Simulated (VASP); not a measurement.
# Zn3In (I4/mmm) in VASP: single point with r2SCAN

Aim: the single point of Zn3In with r2SCAN.

All numbers are computed with VASP 6.6.1; they aren't measurements. Logs are shortened: lines on timing, memory, paths and dates and some standing lists are left out, and cuts for length are marked.

## 1. The cell of the first run

It takes space group I4/mmm (No. 139, tetragonal). Conventional cell: a = 4.130 Å, b = 4.130 Å, c = 8.035 Å, α = 90.00°, β = 90.00°, γ = 90.00°. Within 3.8 Å of Zn (site symmetry -4m2) lie 8 Zn at 2.88 to 2.92 Å and 4 In at 2.88 Å. Zn (site symmetry 4/mmm) has 8 Zn at 2.88 Å and 4 In at 2.92 Å within 3.8 Å. Within 3.8 Å of In (site symmetry 4/mmm) lie 12 Zn at 2.88 to 2.92 Å.

## 2. Single point, r2SCAN

POSCAR

```
Zn3In
1.0
   -2.0650279734      2.0650279734      4.0173836002
    2.0650279734     -2.0650279734      4.0173836002
    2.0650279734      2.0650279734     -4.0173836002
Zn In
3 1
Direct
    0.7500000000      0.2500000000      0.5000000000
    0.2500000000      0.7500000000      0.5000000000
    0.5000000000      0.5000000000      0.0000000000
    0.0000000000      0.0000000000      0.0000000000
```

INCAR.step1

```
SYSTEM = Zn3In
  PREC = Accurate
  ENCUT = 520
  ISMEAR = 1
  SIGMA = 0.1
  LREAL = .False.
  LASPH = .True.
  NELM = 60
  NBANDS = 32
  GGA = PE
  ALGO = Normal
  EDIFF = 1E-4
  LWAVE = .True.
  LCHARG = .False.
```

INCAR.step2

```
SYSTEM = Zn3In
  PREC = Accurate
  ENCUT = 520
  EDIFF = 1E-7
  ISMEAR = 1
  SIGMA = 0.1
  LREAL = .False.
  LASPH = .True.
  NELM = 60
  ALGO = Normal
  ISIF = 2
  LWAVE = .False.
  LCHARG = .False.
  METAGGA = R2SCAN
  LMIXTAU = .True.
  NBANDS = 32
  ISTART = 1
```

KPOINTS

```
Automatic mesh
0
Gamma
  8 8 8
  0 0 0
```

Potentials or basis: VASP PAW PBE potentials, release 64 (Zn, In_d).

Launch:

```sh
cat potpaw_PBE.64/Zn/POTCAR potpaw_PBE.64/In_d/POTCAR > POTCAR
cp INCAR.step1 INCAR
mpirun -np 1 vasp_std > vasp.out
cp INCAR.step2 INCAR
mpirun -np 1 vasp_std > vasp.out
```

OUTCAR:

```text
SYSTEM = Zn3In
   PREC = Accurate
   ENCUT = 520
   EDIFF = 1E-7
   ISMEAR = 1
   LREAL = .False.
   LASPH = .True.
   NELM = 60
   ISIF = 2
   METAGGA = R2SCAN
   ISTART = 1

 ion  position               nearest neighbor table
   1  0.750  0.250  0.500-   3 2.88   4 2.88   3 2.88   4 2.88   3 2.88   4 2.88   3 2.88   4 2.88
                             2 2.92   2 2.92   2 2.92   2 2.92
   2  0.250  0.750  0.500-   4 2.88   3 2.88   3 2.88   4 2.88   3 2.88   4 2.88   4 2.88   3 2.88
                             1 2.92   1 2.92   1 2.92   1 2.92
   3  0.500  0.500  0.000-   2 2.88   1 2.88   1 2.88   2 2.88   1 2.88   2 2.88   2 2.88   1 2.88
                             4 2.92   4 2.92   4 2.92   4 2.92
   4  0.000  0.000  0.000-   1 2.88   2 2.88   1 2.88   2 2.88   1 2.88   2 2.88   1 2.88   2 2.88
                             3 2.92   3 2.92   3 2.92   3 2.92

  LATTYP: Found a body centered tetragonal cell.
 ALAT       =     4.1300559468
 C/A-ratio  =     1.9454378594

  Lattice vectors:

 A1 = (  -2.0650279734,   2.0650279734,   4.0173836002)
 A2 = (   2.0650279734,  -2.0650279734,   4.0173836002)
 A3 = (   2.0650279734,   2.0650279734,  -4.0173836002)

Analysis of symmetry for initial positions (statically):
=====================================================================
 Subroutine PRICEL returns:
 Original cell was already a primitive cell.

 Routine SETGRP: Setting up the symmetry group for a
 body centered tetragonal supercell.

 Subroutine GETGRP returns: Found 16 space group operations
 (whereof 16 operations were pure point group operations)
 out of a pool of 16 trial point group operations.

The static configuration has the point symmetry D_4h.

Analysis of symmetry for dynamics (positions and initial velocities):
=====================================================================
 Subroutine PRICEL returns:
 Original cell was already a primitive cell.

 Routine SETGRP: Setting up the symmetry group for a
 body centered tetragonal supercell.

 Subroutine GETGRP returns: Found 16 space group operations
 (whereof 16 operations were pure point group operations)
 out of a pool of 16 trial point group operations.

The dynamic configuration has the point symmetry D_4h.

 Subroutine INISYM returns: Found 16 space group operations
 (whereof 16 operations are pure point group operations),
 and found     1 'primitive' translations

----------------------------------------------------------------------------------------

                                     Primitive cell

  volume of cell :      68.5260

  direct lattice vectors                    reciprocal lattice vectors
    -2.065027973  2.065027973  4.017383600     0.000000000  0.242127471  0.124459113
     2.065027973 -2.065027973  4.017383600     0.242127471  0.000000000  0.124459113
     2.065027973  2.065027973 -4.017383600     0.242127471  0.242127471  0.000000000

  length of vectors
     4.966694278  4.966694278  4.966694278     0.272242140  0.272242140  0.342419953

  position of ions in fractional coordinates (direct lattice)
     0.750000000  0.250000000  0.500000000
     0.250000000  0.750000000  0.500000000
     0.500000000  0.500000000  0.000000000
     0.000000000  0.000000000  0.000000000

  ion indices of the primitive-cell ions
   primitive index   ion index
                 1           1
                 2           2
                 3           3
                 4           4

----------------------------------------------------------------------------------------

 KPOINTS: Automatic mesh

Automatic generation of k-mesh.
 Grid dimensions read from file:
 generate k-points for:    8    8    8

 Generating k-lattice:

  Cartesian coordinates                     Fractional coordinates (reciprocal lattice)
     0.000000000  0.030265934  0.015557389     0.125000000  0.000000000  0.000000000
     0.030265934  0.000000000  0.015557389     0.000000000  0.125000000  0.000000000
     0.030265934  0.030265934  0.000000000     0.000000000  0.000000000  0.125000000

  Length of vectors
     0.034030268  0.034030268  0.042802494

  Shift w.r.t. Gamma in fractional coordinates (k-lattice)
     0.000000000  0.000000000  0.000000000

 Subroutine IBZKPT returns following result:
 ===========================================

 Found     59 irreducible k-points:

 Following reciprocal coordinates:
            Coordinates               Weight
  0.000000  0.000000  0.000000      1.000000
  0.125000  0.000000  0.000000      8.000000
  0.250000  0.000000  0.000000      8.000000
  0.375000  0.000000  0.000000      8.000000
  0.500000  0.000000  0.000000      4.000000
  0.125000  0.125000  0.000000      8.000000
[... 16 lines left out ...]
  0.250000  0.125000  0.125000     16.000000
  0.375000  0.125000  0.125000      8.000000
 [... further k-points ...]
   k-points           NKPTS =     59   k-points in BZ     NKDIM =     59   number of bands    NBANDS=     32
   number of dos      NEDOS =    301   number of ions     NIONS =      4
   total plane-waves  NPLWV =  64000
   dimension x,y,z NGX =    40 NGY =   40 NGZ =   40
   dimension x,y,z NGXF=    80 NGYF=   80 NGZF=   80
   ions per type =               3   1
   NGX,Y,Z   is equivalent  to a cutoff of  13.39, 13.39, 13.39 a.u.
   NGXF,Y,Z  is equivalent  to a cutoff of  26.78, 26.78, 26.78 a.u.
 SYSTEM =  Zn3In
   PREC   = accura    normal or accurate (medium, high low for compatibility)
   ISTART =      1    job   : 0-new  1-cont  2-samecut
   ICHARG =      0    charge: 1-file 2-atom 10-const
   ISPIN  =      1    spin polarized calculation?
   LNONCOLLINEAR =      F non collinear calculations
   LSORBIT =      F    spin-orbit coupling
   LASPH  =      T    aspherical Exc in radial PAW
   ENCUT  =  520.0 eV  38.22 Ry    6.18 a.u.   9.23  9.23  9.23*2*pi/ulx,y,z
   NELM   =     60;   NELMIN=  2; NELMDL=  0     # of ELM steps
   EDIFF  = 0.1E-06   stopping-criterion for ELM
   LREAL  =      F    real-space projection
   EDIFFG = 0.1E-05   stopping-criterion for IOM
   NSW    =      0    number of steps for IOM
   IBRION =     -1    ionic relax: 0-MD 1-quasi-New 2-CG
   NFREE  =      0    steps in history (QN), initial steepest desc. (CG)
   ISIF   =      2    stress and relaxation
   ISYM   =      2    0-nonsym 1-usesym 2-fastsym
   POTIM  = 0.5000    time-step for ionic-motion
   TEBEG  =    0.0;   TEEND  =   0.0 temperature during run
   PSTRESS=    0.0 pullay stress
   NELECT =      49.0000    total number of electrons
   NUPDOWN=      -1.0000    fix difference up-down
   EMIN   =  10.00;   EMAX   =-10.00  energy-range for DOS
   EFERMI =   0.00;   METHOD = LEGACY
   ISMEAR =     1;   SIGMA  =   0.10  broadening in eV -4-tet -1-fermi 0-gaus
   EFERMI_NEDOS =   21; number of points for ismear=-14 and -15
   IALGO  =     38    algorithm
   IMIX   =      4    mixing-type and parameters
     AMIX     =   0.40;   BMIX     =  1.00
     AMIX_MAG =   1.60;   BMIX_MAG =  1.00
  volume/ion in A,a.u.               =      17.13       115.61
  Fermi-wavevector in a.u.,A,eV,Ry     =   1.463935  2.766436 29.158724  2.143106
  Thomas-Fermi vector in A             =   2.579971
   LORBIT       =      0    0 simple, 1 ext, 2 COOP (PROOUT), +10 PAW based schemes
   METAGGA = R2SCAN    functional components
   LHFCALC =     F    Hartree Fock is set to
   AEXX    =    0.0000 exact exchange contribution
   IVDW    =     0    specifies the selected vdW correction
   LEPSILON=     F    determine dielectric tensor
   LRPA    =     F    only Hartree local field effects (RPA)
 non-spin polarized calculation
 Methfessel and Paxton  Order N= 1 SIGMA  =   0.10
  energy-cutoff  :      520.00
  volume of cell :       68.53
 maximum number of plane-waves:      1870
 NGX is ok and might be reduce to    40
   NGX = 19   NGY = 19   NGZ = 19

 number of electron      48.9999984 magnetization

 Free energy of the ion-electron system (eV)
  ---------------------------------------------------
  ext. energy  EPLUGINS =         0.00000000
  ---------------------------------------------------
  free energy    TOTEN  =       -48.80991268 eV

  energy without entropy =      -48.81035055  energy(sigma->0) =      -48.81005864

 E-fermi :   5.0219     XC(G=0): -12.3767

 val. band max:        5.0137131650   @ k =   0.3750   0.2500   0.0000
 cond. band min:       5.0470345004   @ k =  -0.2500   0.3750   0.2500
 fundamental gap:      0.0333213354
 Fermi energy:         5.0218617842

 k-point     1 :       0.0000    0.0000    0.0000
  band No.  band energies     occupation
      1     -10.2918      2.00000
      2     -10.2698      2.00000
      3     -10.2698      2.00000
      4     -10.2675      2.00000
      5     -10.2435      2.00000
      6      -5.9250      2.00000
[... 24 lines left out ...]
     31       8.2795      0.00000
     32      12.1659      0.00000

 k-point     2 :       0.1250    0.0000    0.0000
  band No.  band energies     occupation
      1     -10.2852      2.00000
      2     -10.2741      2.00000
      3     -10.2685      2.00000
      4     -10.2616      2.00000
      5     -10.2448      2.00000
      6      -5.7339      2.00000
[... 24 lines left out ...]
     31      10.3563      0.00000
     32      11.2008      0.00000

 k-point     3 :       0.2500    0.0000    0.0000
  band No.  band energies     occupation
      1     -10.2854      2.00000
      2     -10.2761      2.00000
      3     -10.2655      2.00000
      4     -10.2477      2.00000
      5     -10.2399      2.00000
      6      -5.1694      2.00000
[... 24 lines left out ...]
     31      10.2704      0.00000
     32      11.5337      0.00000

 k-point     4 :       0.3750    0.0000    0.0000
  band No.  band energies     occupation
      1     -10.2969      2.00000
      2     -10.2713      2.00000
      3     -10.2628      2.00000
      4     -10.2502      2.00000
      5     -10.2141      2.00000
      6      -4.2943      2.00000
[... 654 lines left out ...]
     31      13.4397      0.00000
     32      13.8224      0.00000

 k-point    23 :       0.2500    0.1250    0.1250
  band No.  band energies     occupation
      1     -10.2958      2.00000
      2     -10.2788      2.00000
      3     -10.2757      2.00000
      4     -10.2360      2.00000
      5     -10.2094      2.00000
      6      -3.9069      2.00000
[... 24 lines left out ...]
     31      13.6917      0.00000
     32      14.5093      0.00000

 k-point    24 :       0.3750    0.1250    0.1250
  band No.  band energies     occupation
      1     -10.2989      2.00000
      2     -10.2818      2.00000
      3     -10.2780      2.00000
      4     -10.2356      2.00000
      5     -10.1983      2.00000
      6      -3.6065      2.00000
[... 24 lines left out ...]
     31      13.7387      0.00000
     32      13.8431      0.00000

 [... further k-points ...]

------------------------ aborting loop because EDIFF is reached ----------------------------------------

  FORCE on cell =-STRESS in cart. coord.  units (eV):
  Direction    XX          YY          ZZ          XY          YZ          ZX
  --------------------------------------------------------------------------------------
  -------------------------------------------------------------------------------------
  Total        0.1124166      0.1124166      0.0244833      0.0000000      0.0000000     -0.0000000
  in kB        2.6283665      2.6283665      0.5724345      0.0000000      0.0000000     -0.0000000
  external PRESSURE =       1.9430559 kB  Pullay stress =       0.0000000 kB

 VOLUME and BASIS-vectors are now :
 -----------------------------------------------------------------------------
  energy-cutoff  :      520.00
  volume of cell :       68.53
      direct lattice vectors                 reciprocal lattice vectors
    -2.065027973  2.065027973  4.017383600     0.000000000  0.242127471  0.124459113
     2.065027973 -2.065027973  4.017383600     0.242127471  0.000000000  0.124459113
     2.065027973  2.065027973 -4.017383600     0.242127471  0.242127471  0.000000000

 POSITION                                       TOTAL-FORCE (eV/Angst)
 -----------------------------------------------------------------------------------
     -0.00000      2.06503      2.00869        -0.000000      0.000000      0.000000
      2.06503     -0.00000      2.00869         0.000000      0.000000     -0.000000
      0.00000      0.00000      4.01738        -0.000000     -0.000000     -0.000000
      0.00000      0.00000      0.00000        -0.000000     -0.000000     -0.000000
 -----------------------------------------------------------------------------------
    total drift:                               -0.000000     -0.000000      0.000000

  FREE ENERGIE OF THE ION-ELECTRON SYSTEM (eV)
  ---------------------------------------------------
  free  energy   TOTEN  =       -48.8099126793 eV

  energy  without entropy=      -48.8103505544  energy(sigma->0) =      -48.81005864
```

Wall time 23 min (1 thread of Intel Xeon 8259CL, shared host); peak memory 0.33 GiB.

What came out:

| Item | Value |
| --- | --- |
| Free energy | -48.8099 eV |
| Pressure | 0.2 GPa |
| Band gap on the k mesh | zero (an odd number of electrons rules out a gap without spin polarisation) |

Levels at points of the mesh, in eV from the Fermi level:
| k point | band 22 | band 23 | band 24 | band 25 | band 26 | band 27 |
| --- | --- | --- | --- | --- | --- | --- |
| (0.00, 0.00, 0.00) | -1.42 | 1.16 | 1.16 | 1.27 | 1.70 | 1.70 |
| (0.50, 0.00, 0.00) | -6.82 | -2.16 | -2.05 | 1.79 | 2.23 | 2.94 |
| (0.50, 0.50, 0.00) | -5.31 | -3.63 | -3.29 | -2.47 | -2.07 | 4.36 |
| (0.50, 0.50, 0.50) | -7.32 | -1.86 | -1.86 | 0.57 | 0.74 | 7.43 |

Caveat: the PAW data sets were made with another functional, which shifts forces and pressure a little; spin-orbit coupling is left out, which moves the levels of the heavy elements.

The gap in the log of VASP goes by the Fermi energy; the results here count the filled bands.